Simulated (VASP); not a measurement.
ScSi2: single point with PBE

ScSi2:

```
Sc Si
1.0
    14.64000    0.00000    0.00000
    -7.32000   12.67861    0.00000
     0.00000    0.00000   15.48000
Sc Si
64 128
Cartesian
  0.0104 0.0246 0.0099
  -0.0391 0.0272 3.8834
  -0.0161 0.0174 7.7509
  0.0088 0.0008 11.6264
  -1.8521 3.1648 -0.0145
  -1.8120 3.1708 3.8612
  -1.8535 3.1619 7.7402
  -1.8383 3.2085 11.6402
  -3.7413 6.2826 -0.0052
  -3.6727 6.3457 3.8765
  -3.5965 6.3059 7.7287
  -3.5987 6.3587 11.6299
  -5.5054 9.4595 0.0050
  -5.4867 9.4721 3.8495
  -5.4922 9.4806 7.7371
  -5.4871 9.5100 11.5948
  3.6778 0.0267 0.0096
  3.6355 0.0219 3.8550
  3.6864 -0.0322 7.7674
  3.6594 -0.0375 11.6006
  1.8316 3.1778 -0.0295
  1.7968 3.1756 3.8560
  1.8371 3.1924 7.6905
  1.8376 3.2064 11.6011
  -0.0243 6.3619 0.0076
  0.0269 6.3289 3.8255
  -0.0033 6.3259 7.7633
  0.0058 6.2904 11.5741
  -1.8035 9.5293 -0.0192
  -1.8300 9.5223 3.8841
  -1.8037 9.5167 7.7372
  -1.8378 9.5406 11.5425
  7.3158 0.0010 -0.0428
  7.3300 -0.0195 3.8959
  7.3162 0.0201 7.7766
  7.3315 -0.0263 11.5646
  5.5426 3.1663 -0.0207
  5.4943 3.1639 3.8956
  5.4910 3.1701 7.7186
  5.5041 3.1386 11.6300
  3.7057 6.2936 -0.0740
  3.6785 6.4157 3.8400
  3.6225 6.3570 7.7148
  3.6448 6.3289 11.6260
  1.8178 9.5173 -0.0053
  1.8047 9.4994 3.8415
  1.8302 9.4752 7.7072
  1.8737 9.5074 11.6084
  10.9953 -0.0126 -0.0069
  10.9928 0.0085 3.8352
  11.0050 -0.0177 7.7083
  10.9530 -0.0117 11.6588
  9.1147 3.1745 -0.0641
  9.1499 3.1966 3.8629
  9.1311 3.1766 7.7610
  9.1699 3.2288 11.6163
  7.3022 6.3355 -0.0022
  7.3233 6.3384 3.8752
  7.2699 6.3642 7.7228
  7.2848 6.3584 11.6495
  5.5048 9.5138 -0.0280
  5.5761 9.5354 3.8358
  5.4666 9.5116 7.6934
  5.4951 9.4952 11.6468
  1.8589 0.9752 1.9363
  1.7815 1.0898 5.8100
  1.8464 1.0246 9.7298
  1.8906 1.0246 13.5562
  -0.0202 4.2255 1.8970
  0.0560 4.1971 5.7961
  0.0150 4.2068 9.6678
  -0.0169 4.2222 13.5099
  -1.8431 7.3897 1.9250
  -1.8283 7.3871 5.8276
  -1.8397 7.3918 9.6551
  -1.8458 7.3579 13.5606
  -3.6943 10.5431 1.9458
  -3.6479 10.5535 5.7444
  -3.6474 10.5733 9.6326
  -3.6369 10.5445 13.5112
  5.4929 1.0512 1.9411
  5.4418 1.1109 5.7869
  5.4438 1.0751 9.6643
  5.4998 1.0464 13.5432
  3.6674 4.2038 1.9554
  3.6459 4.2001 5.8073
  3.6734 4.2193 9.6491
  3.6786 4.1734 13.5141
  1.8312 7.3550 1.9358
  1.8284 7.4228 5.7776
  1.8112 7.4059 9.6013
  1.9230 7.3749 13.5231
  0.0258 10.5643 1.8816
  0.0188 10.5912 5.7915
  -0.0084 10.5801 9.6477
  0.0132 10.5715 13.5248
  9.1082 1.0498 1.9087
  9.1800 1.0609 5.8285
  9.1540 1.0644 9.6515
  9.1700 1.1101 13.5357
  7.3022 4.2215 1.9206
  7.2990 4.2303 5.7963
  7.3632 4.2262 9.6847
  7.3486 4.2172 13.5881
  5.4710 7.3716 1.9240
  5.4866 7.3538 5.8039
  5.4400 7.4376 9.6726
  5.4707 7.3686 13.5335
  3.6533 10.5342 1.9074
  3.6544 10.5499 5.8332
  3.6941 10.5660 9.6892
  3.6199 10.5846 13.5441
  12.8245 1.1046 1.8666
  12.8178 1.0236 5.8228
  12.7706 1.0417 9.6811
  12.8284 1.0588 13.5212
  10.9634 4.2527 1.9348
  10.9295 4.2515 5.8175
  11.0062 4.2161 9.6998
  10.9482 4.2433 13.5303
  9.1702 7.4260 1.9129
  9.1485 7.3970 5.8407
  9.1713 7.3593 9.6887
  9.1723 7.4596 13.4946
  7.3039 10.6055 1.8943
  7.2840 10.5810 5.8356
  7.2999 10.5817 9.6785
  7.3656 10.5655 13.5747
  -0.0271 2.1076 1.9321
  0.0342 2.1305 5.7824
  0.0205 2.1362 9.6717
  -0.0077 2.1073 13.4941
  -1.8243 5.2898 1.9090
  -1.8077 5.2416 5.7885
  -1.8443 5.3424 9.6270
  -1.8131 5.3110 13.5563
  -3.6245 8.4223 1.8666
  -3.6370 8.4165 5.7952
  -3.6954 8.4840 9.7010
  -3.6816 8.4795 13.5486
  -5.4942 11.6238 1.9289
  -5.4715 11.6314 5.7945
  -5.4598 11.6037 9.6836
  -5.4773 11.6664 13.5298
  3.7123 2.1184 1.9292
  3.6398 2.1307 5.8065
  3.6269 2.0793 9.6583
  3.6397 2.1458 13.5863
  1.8561 5.2935 1.9222
  1.8316 5.3093 5.8689
  1.8574 5.2743 9.6761
  1.8155 5.2593 13.5395
  0.0059 8.5075 1.9366
  0.0407 8.5054 5.8074
  0.0482 8.4739 9.6625
  0.0080 8.4531 13.5380
  -1.8360 11.6264 1.9480
  -1.8565 11.6218 5.7593
  -1.8222 11.6408 9.6799
  -1.8214 11.6398 13.5250
  7.3128 2.1284 1.9651
  7.3319 2.1897 5.8023
  7.3500 2.1511 9.6710
  7.2954 2.0776 13.5499
  5.5233 5.2909 1.9402
  5.4786 5.2996 5.7409
  5.4970 5.2836 9.6339
  5.5553 5.2411 13.5127
  3.6240 8.4857 1.9084
  3.6801 8.4700 5.8128
  3.6208 8.4340 9.7252
  3.6213 8.4275 13.5401
  1.8543 11.6296 1.9573
  1.7980 11.6504 5.8221
  1.7822 11.6683 9.7438
  1.8069 11.6237 13.5869
  10.9356 2.0534 1.8961
  10.9630 2.0957 5.8232
  10.9881 2.0757 9.6920
  11.0362 2.1490 13.5747
  9.1506 5.3123 1.9060
  9.1725 5.2801 5.8389
  9.1640 5.2501 9.6788
  9.1865 5.2489 13.5282
  7.2969 8.4075 1.9638
  7.3593 8.4764 5.8123
  7.3184 8.4596 9.6530
  7.3468 8.4838 13.5730
  5.4741 11.6244 1.9300
  5.5437 11.6275 5.7485
  5.5020 11.6785 9.6956
  5.5164 11.6231 13.4859
```

The cell isn't the ideal one: supercell [4, 4, 4], atoms moved at random, drawn with an rms of 0.05 Å.

```
Program                : VASP 6.6.1
Task                   : single point
Functional             : PBE
Potentials or basis    : VASP PAW PBE potentials, release 64 (Sc_sv, Si)
Cutoff                 : 450 eV
k mesh                 : 1 × 1 × 1
Occupations            : gaussian, width 0.05 eV
Spin                   : no spin polarisation
Cell repeated          : 4 × 4 × 4
Further INCAR settings : LREAL = Auto; ALGO = Normal; EDIFF = 1e-05; NBANDS = 710
```

```json
{
  "Pressure": "26.1 GPa",
  "Largest force": "3.515 eV/Å",
  "Band gap on the k mesh": "0.01 eV"
}
```

Stress tensor (GPa, compression positive):
```
37.41 -0.42  0.00
-0.42 38.95  0.00
 0.00  0.00  2.03
```

Levels at points of the mesh, in eV from the valence-band top:
| k point | band 605 | band 606 | band 607 | band 608 | band 609 | band 610 | band 611 | band 612 |
| --- | --- | --- | --- | --- | --- | --- | --- | --- |
| (0.00, 0.00, 0.00) | -0.01 | -0.01 | 0.00 | 0.00 | 0.01 | 0.01 | 0.02 | 0.03 |

Run time: 3 min on 1 × NVIDIA H100 80GB with 1 thread of AMD EPYC 7R13 Processor (Zen 3), on a shared host, peak memory 3.2 GiB.

Caveat: the k mesh is coarse (spacing up to 0.50 Å⁻¹), so the values aren't converged; so large a pressure means that the cell lies far from this level's equilibrium, or that cutoff or potentials fall short; an odd mesh through Γ misses points on the zone boundary, where band edges often lie; forces of over 1 eV/Å show positions far from the minimum, so gaps and moduli don't describe the material at rest.
